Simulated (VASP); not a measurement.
# RbReO3 (Pm-3m) in VASP: single point with r2SCAN

Aim: the single point of RbReO3 with r2SCAN.

All numbers are computed with VASP 6.6.1; they aren't measurements. Logs are shortened: lines on timing, memory, paths and dates and some standing lists are left out, and cuts for length are marked.

**1. The cell of the first run**

It takes space group Pm-3m (No. 221, cubic). The conventional cell has a = 3.984 Å, b = 3.984 Å, c = 3.984 Å, α = 90.00°, β = 90.00°, γ = 90.00°. Within 3.7 Å of Rb (site symmetry m-3m) lie 12 O at 2.82 Å and 8 Re at 3.45 Å. Within 2.6 Å of Re (site symmetry m-3m) lie 6 O at 1.99 Å. Within 2.6 Å of O (site symmetry 4/mmm) lie 2 Re at 1.99 Å.

**2. Single point, r2SCAN**

The input, POSCAR:

```
RbReO3
1.0
    3.9840620000      0.0000000000      0.0000000000
    0.0000000000      3.9840620000      0.0000000000
    0.0000000000      0.0000000000      3.9840620000
Rb Re O
1 1 3
Direct
    0.0000000000      0.0000000000      0.0000000000
    0.5000000000      0.5000000000      0.5000000000
    0.5000000000      0.5000000000      0.0000000000
    0.5000000000      0.0000000000      0.5000000000
    0.0000000000      0.5000000000      0.5000000000
```

The input, INCAR.step1:

```
PREC = Accurate ; ENCUT = 660
ISMEAR = 1 ; SIGMA = 0.05
LREAL = F ; LASPH = T
NELM = 120 ; NBANDS = 29
GGA = PE ; ALGO = Normal
EDIFF = 1E-5 ; LWAVE = T
LCHARG = F ; GGA_COMPAT = F
```

The input, INCAR.step2:

```
PREC = Accurate ; ENCUT = 660
EDIFF = 1E-6 ; ISMEAR = 1
SIGMA = 0.05 ; LREAL = F
LASPH = T ; NELM = 120
ALGO = Normal ; ISIF = 2
LWAVE = F ; LCHARG = F
METAGGA = R2SCAN ; LMIXTAU = T
NBANDS = 29 ; ISTART = 1
GGA_COMPAT = F
```

The input, KPOINTS:

```
regular mesh
0
Gamma
  5 5 5
```

Potentials or basis: VASP PAW PBE potentials, release 64 (Rb_sv, Re_sv_GW, O).

Run with:

```
cat potpaw_PBE.64/Rb_sv/POTCAR potpaw_PBE.64/Re_sv_GW/POTCAR potpaw_PBE.64/O/POTCAR > POTCAR
cp INCAR.step1 INCAR
mpirun -np 1 vasp_std > vasp.out
cp INCAR.step2 INCAR
mpirun -np 1 vasp_std > vasp.out
```

OUTCAR:

```text
PREC = Accurate
   ENCUT = 660
   EDIFF = 1E-6
   ISMEAR = 1
   LREAL = F
   LASPH = T
   NELM = 120
   ISIF = 2
   METAGGA = R2SCAN
   ISTART = 1

 ion  position               nearest neighbor table
   1  0.000  0.000  0.000-   3 2.82   4 2.82   5 2.82   4 2.82   5 2.82   3 2.82   5 2.82   5 2.82
                             3 2.82   4 2.82   4 2.82   3 2.82   2 3.45   2 3.45   2 3.45   2 3.45
   2  0.500  0.500  0.500-   3 1.99   4 1.99   5 1.99   3 1.99   4 1.99   5 1.99   1 3.45   1 3.45
                             1 3.45   1 3.45   1 3.45   1 3.45   1 3.45   1 3.45
   3  0.500  0.500  0.000-   2 1.99   2 1.99   1 2.82   1 2.82   1 2.82   1 2.82
   4  0.500  0.000  0.500-   2 1.99   2 1.99   1 2.82   1 2.82   1 2.82   1 2.82
   5  0.000  0.500  0.500-   2 1.99   2 1.99   1 2.82   1 2.82   1 2.82   1 2.82

  LATTYP: Found a simple cubic cell.
 ALAT       =     3.9840620000

  Lattice vectors:

 A1 = (   3.9840620000,   0.0000000000,   0.0000000000)
 A2 = (   0.0000000000,   3.9840620000,   0.0000000000)
 A3 = (   0.0000000000,   0.0000000000,   3.9840620000)

Analysis of symmetry for initial positions (statically):
=====================================================================
 Subroutine PRICEL returns:
 Original cell was already a primitive cell.

 Routine SETGRP: Setting up the symmetry group for a
 simple cubic supercell.

 Subroutine GETGRP returns: Found 48 space group operations
 (whereof 48 operations were pure point group operations)
 out of a pool of 48 trial point group operations.

The static configuration has the point symmetry O_h .

Analysis of symmetry for dynamics (positions and initial velocities):
=====================================================================
 Subroutine PRICEL returns:
 Original cell was already a primitive cell.

 Routine SETGRP: Setting up the symmetry group for a
 simple cubic supercell.

 Subroutine GETGRP returns: Found 48 space group operations
 (whereof 48 operations were pure point group operations)
 out of a pool of 48 trial point group operations.

The dynamic configuration has the point symmetry O_h .

 Subroutine INISYM returns: Found 48 space group operations
 (whereof 48 operations are pure point group operations),
 and found     1 'primitive' translations

----------------------------------------------------------------------------------------

                                     Primitive cell

  volume of cell :      63.2380

  direct lattice vectors                    reciprocal lattice vectors
     3.984062000  0.000000000  0.000000000     0.251000110  0.000000000  0.000000000
     0.000000000  3.984062000  0.000000000     0.000000000  0.251000110  0.000000000
     0.000000000  0.000000000  3.984062000     0.000000000  0.000000000  0.251000110

  length of vectors
     3.984062000  3.984062000  3.984062000     0.251000110  0.251000110  0.251000110

  position of ions in fractional coordinates (direct lattice)
     0.000000000  0.000000000  0.000000000
     0.500000000  0.500000000  0.500000000
     0.500000000  0.500000000  0.000000000
     0.500000000  0.000000000  0.500000000
     0.000000000  0.500000000  0.500000000

  ion indices of the primitive-cell ions
   primitive index   ion index
                 1           1
                 2           2
                 3           3
                 4           4
                 5           5

----------------------------------------------------------------------------------------

 KPOINTS: regular mesh

Automatic generation of k-mesh.
 Grid dimensions read from file:
 generate k-points for:    5    5    5

 Generating k-lattice:

  Cartesian coordinates                     Fractional coordinates (reciprocal lattice)
     0.050200022  0.000000000  0.000000000     0.200000000  0.000000000  0.000000000
     0.000000000  0.050200022  0.000000000     0.000000000  0.200000000  0.000000000
     0.000000000  0.000000000  0.050200022     0.000000000  0.000000000  0.200000000

  Length of vectors
     0.050200022  0.050200022  0.050200022

  Shift w.r.t. Gamma in fractional coordinates (k-lattice)
     0.000000000  0.000000000  0.000000000

 Subroutine IBZKPT returns following result:
 ===========================================

 Found     10 irreducible k-points:

 Following reciprocal coordinates:
            Coordinates               Weight
  0.000000  0.000000  0.000000      1.000000
  0.200000  0.000000  0.000000      6.000000
  0.400000  0.000000  0.000000      6.000000
  0.200000  0.200000  0.000000     12.000000
  0.400000  0.200000  0.000000     24.000000
  0.400000  0.400000  0.000000     12.000000
  0.200000  0.200000  0.200000      8.000000
  0.400000  0.200000  0.200000     24.000000
  0.400000  0.400000  0.200000     24.000000
  0.400000  0.400000  0.400000      8.000000
   k-points           NKPTS =     10   k-points in BZ     NKDIM =     10   number of bands    NBANDS=     29
   number of dos      NEDOS =    301   number of ions     NIONS =      5
   total plane-waves  NPLWV =  46656
   dimension x,y,z NGX =    36 NGY =   36 NGZ =   36
   dimension x,y,z NGXF=    72 NGYF=   72 NGZF=   72
   ions per type =               1   1   3
   NGX,Y,Z   is equivalent  to a cutoff of  15.02, 15.02, 15.02 a.u.
   NGXF,Y,Z  is equivalent  to a cutoff of  30.04, 30.04, 30.04 a.u.
 SYSTEM =  unknown system
   PREC   = accura    normal or accurate (medium, high low for compatibility)
   ISTART =      1    job   : 0-new  1-cont  2-samecut
   ICHARG =      0    charge: 1-file 2-atom 10-const
   ISPIN  =      1    spin polarized calculation?
   LNONCOLLINEAR =      F non collinear calculations
   LSORBIT =      F    spin-orbit coupling
   LASPH  =      T    aspherical Exc in radial PAW
   ENCUT  =  660.0 eV  48.51 Ry    6.96 a.u.   8.35  8.35  8.35*2*pi/ulx,y,z
   NELM   =    120;   NELMIN=  2; NELMDL=  0     # of ELM steps
   EDIFF  = 0.1E-05   stopping-criterion for ELM
   LREAL  =      F    real-space projection
   EDIFFG = 0.1E-04   stopping-criterion for IOM
   NSW    =      0    number of steps for IOM
   IBRION =     -1    ionic relax: 0-MD 1-quasi-New 2-CG
   NFREE  =      0    steps in history (QN), initial steepest desc. (CG)
   ISIF   =      2    stress and relaxation
   ISYM   =      2    0-nonsym 1-usesym 2-fastsym
   POTIM  = 0.5000    time-step for ionic-motion
   TEBEG  =    0.0;   TEEND  =   0.0 temperature during run
   PSTRESS=    0.0 pullay stress
   NELECT =      42.0000    total number of electrons
   NUPDOWN=      -1.0000    fix difference up-down
   EMIN   =  10.00;   EMAX   =-10.00  energy-range for DOS
   EFERMI =   0.00;   METHOD = LEGACY
   ISMEAR =     1;   SIGMA  =   0.05  broadening in eV -4-tet -1-fermi 0-gaus
   EFERMI_NEDOS =   21; number of points for ismear=-14 and -15
   IALGO  =     38    algorithm
   IMIX   =      4    mixing-type and parameters
     AMIX     =   0.40;   BMIX     =  1.00
     AMIX_MAG =   1.60;   BMIX_MAG =  1.00
  volume/ion in A,a.u.               =      12.65        85.35
  Fermi-wavevector in a.u.,A,eV,Ry     =   1.428341  2.699173 27.758027  2.040157
  Thomas-Fermi vector in A             =   2.548413
   LORBIT       =      0    0 simple, 1 ext, 2 COOP (PROOUT), +10 PAW based schemes
   METAGGA = R2SCAN    functional components
   LHFCALC =     F    Hartree Fock is set to
   AEXX    =    0.0000 exact exchange contribution
   IVDW    =     0    specifies the selected vdW correction
   LEPSILON=     F    determine dielectric tensor
   LRPA    =     F    only Hartree local field effects (RPA)
 non-spin polarized calculation
 Methfessel and Paxton  Order N= 1 SIGMA  =   0.05
  energy-cutoff  :      660.00
  volume of cell :       63.24
 maximum number of plane-waves:      2469
 NGX is ok and might be reduce to    36
   NGX = 17   NGY = 17   NGZ = 17

 number of electron      42.0000008 magnetization

 Free energy of the ion-electron system (eV)
  ---------------------------------------------------
  ext. energy  EPLUGINS =         0.00000000
  ---------------------------------------------------
  free energy    TOTEN  =       -94.93311880 eV

  energy without entropy =      -94.92996529  energy(sigma->0) =      -94.93206763

 E-fermi :   5.1651     XC(G=0): -12.0579

 val. band max:        5.1536595299   @ k =   0.4000   0.2000   0.2000
 cond. band min:       5.8729041569   @ k =   0.4000   0.4000   0.0000
 fundamental gap:      0.7192446270
 Fermi energy:         5.1650651526

 k-point     1 :       0.0000    0.0000    0.0000
  band No.  band energies     occupation
      1     -79.0729      2.00000
      2     -40.0896      2.00000
      3     -40.0896      2.00000
      4     -40.0896      2.00000
      5     -21.3224      2.00000
      6     -15.7479      2.00000
[... 21 lines left out ...]
     28      11.5863      0.00000
     29      15.6077      0.00000

 k-point     2 :       0.2000    0.0000    0.0000
  band No.  band energies     occupation
      1     -79.0728      2.00000
      2     -40.0999      2.00000
      3     -40.0892      2.00000
      4     -40.0892      2.00000
      5     -21.2867      2.00000
      6     -15.7093      2.00000
[... 21 lines left out ...]
     28      12.3602      0.00000
     29      15.3563      0.00000

 k-point     3 :       0.4000    0.0000    0.0000
  band No.  band energies     occupation
      1     -79.0727      2.00000
      2     -40.1165      2.00000
      3     -40.0884      2.00000
      4     -40.0884      2.00000
      5     -21.2278      2.00000
      6     -15.7486      2.00000
[... 21 lines left out ...]
     28      14.7266      0.00000
     29      14.9800      0.00000

 k-point     4 :       0.2000    0.2000    0.0000
  band No.  band energies     occupation
      1     -79.0728      2.00000
      2     -40.0995      2.00000
      3     -40.0994      2.00000
      4     -40.0887      2.00000
      5     -21.2566      2.00000
      6     -15.6129      2.00000
[... 21 lines left out ...]
     28      12.9251      0.00000
     29      15.3405      0.00000

 k-point     5 :       0.4000    0.2000    0.0000
  band No.  band energies     occupation
      1     -79.0726      2.00000
      2     -40.1161      2.00000
      3     -40.0987      2.00000
      4     -40.0880      2.00000
      5     -21.2071      2.00000
      6     -15.5824      2.00000
[... 21 lines left out ...]
     28      14.5373      0.00000
     29      15.3764      0.00000

 k-point     6 :       0.4000    0.4000    0.0000
  band No.  band energies     occupation
      1     -79.0725      2.00000
      2     -40.1153      2.00000
      3     -40.1153      2.00000
      4     -40.0873      2.00000
      5     -21.1732      2.00000
      6     -15.4162      2.00000
[... 21 lines left out ...]
     28      15.9974      0.00000
     29      16.0549      0.00000

 k-point     7 :       0.2000    0.2000    0.2000
  band No.  band energies     occupation
      1     -79.0727      2.00000
      2     -40.0991      2.00000
      3     -40.0990      2.00000
      4     -40.0990      2.00000
      5     -21.2307      2.00000
      6     -15.4520      2.00000
[... 21 lines left out ...]
     28      13.2571      0.00000
     29      15.6674      0.00000

 k-point     8 :       0.4000    0.2000    0.2000
  band No.  band energies     occupation
      1     -79.0726      2.00000
      2     -40.1156      2.00000
      3     -40.0983      2.00000
      4     -40.0982      2.00000
      5     -21.1884      2.00000
      6     -15.3595      2.00000
[... 21 lines left out ...]
     28      14.4962      0.00000
     29      14.9386      0.00000

 k-point     9 :       0.4000    0.4000    0.2000
  band No.  band energies     occupation
      1     -79.0725      2.00000
      2     -40.1148      2.00000
      3     -40.1148      2.00000
      4     -40.0975      2.00000
      5     -21.1577      2.00000
      6     -15.1298      2.00000
[... 21 lines left out ...]
     28      14.6092      0.00000
     29      15.1202      0.00000

 k-point    10 :       0.4000    0.4000    0.4000
  band No.  band energies     occupation
      1     -79.0724      2.00000
      2     -40.1141      2.00000
      3     -40.1140      2.00000
      4     -40.1140      2.00000
      5     -21.1325      2.00000
      6     -14.6434      2.00000
[... 21 lines left out ...]
     28      13.3605      0.00000
     29      16.6976      0.00000

------------------------ aborting loop because EDIFF is reached ----------------------------------------

  FORCE on cell =-STRESS in cart. coord.  units (eV):
  Direction    XX          YY          ZZ          XY          YZ          ZX
  --------------------------------------------------------------------------------------
  -------------------------------------------------------------------------------------
  Total       -3.0337425     -3.0337425     -3.0337425      0.0000000      0.0000000      0.0000000
  in kB      -76.8618862    -76.8618862    -76.8618862      0.0000000      0.0000000      0.0000000
  external PRESSURE =     -76.8618862 kB  Pullay stress =       0.0000000 kB

 VOLUME and BASIS-vectors are now :
 -----------------------------------------------------------------------------
  energy-cutoff  :      660.00
  volume of cell :       63.24
      direct lattice vectors                 reciprocal lattice vectors
     3.984062000  0.000000000  0.000000000     0.251000110  0.000000000  0.000000000
     0.000000000  3.984062000  0.000000000     0.000000000  0.251000110  0.000000000
     0.000000000  0.000000000  3.984062000     0.000000000  0.000000000  0.251000110

 POSITION                                       TOTAL-FORCE (eV/Angst)
 -----------------------------------------------------------------------------------
      0.00000      0.00000      0.00000         0.000000      0.000000      0.000000
      1.99203      1.99203      1.99203         0.000000      0.000000      0.000000
      1.99203      1.99203      0.00000         0.000000      0.000000      0.000000
      1.99203      0.00000      1.99203         0.000000      0.000000      0.000000
      0.00000      1.99203      1.99203         0.000000      0.000000      0.000000
 -----------------------------------------------------------------------------------
    total drift:                                0.000000      0.000000      0.000000

  FREE ENERGIE OF THE ION-ELECTRON SYSTEM (eV)
  ---------------------------------------------------
  free  energy   TOTEN  =       -94.9331188039 eV

  energy  without entropy=      -94.9299652897  energy(sigma->0) =      -94.93206763
```

Run time: 1.8 min. Hardware: 1 thread of Intel Xeon Platinum 8259CL at 2.50GHz (Skylake/Cascade Lake), shared host; peak memory 0.23 GiB.

Results:

```yaml
Free_energy: -94.9331 eV
Pressure: -7.7 GPa
Band_gap_on_the_k_mesh: zero (bands 21 and 22 overlap by 3.76 eV)
```

Caveat: the cell stands under tension; the PAW data sets were made with another functional, which shifts forces and pressure a little; spin-orbit coupling is left out, which moves the levels of the heavy elements.
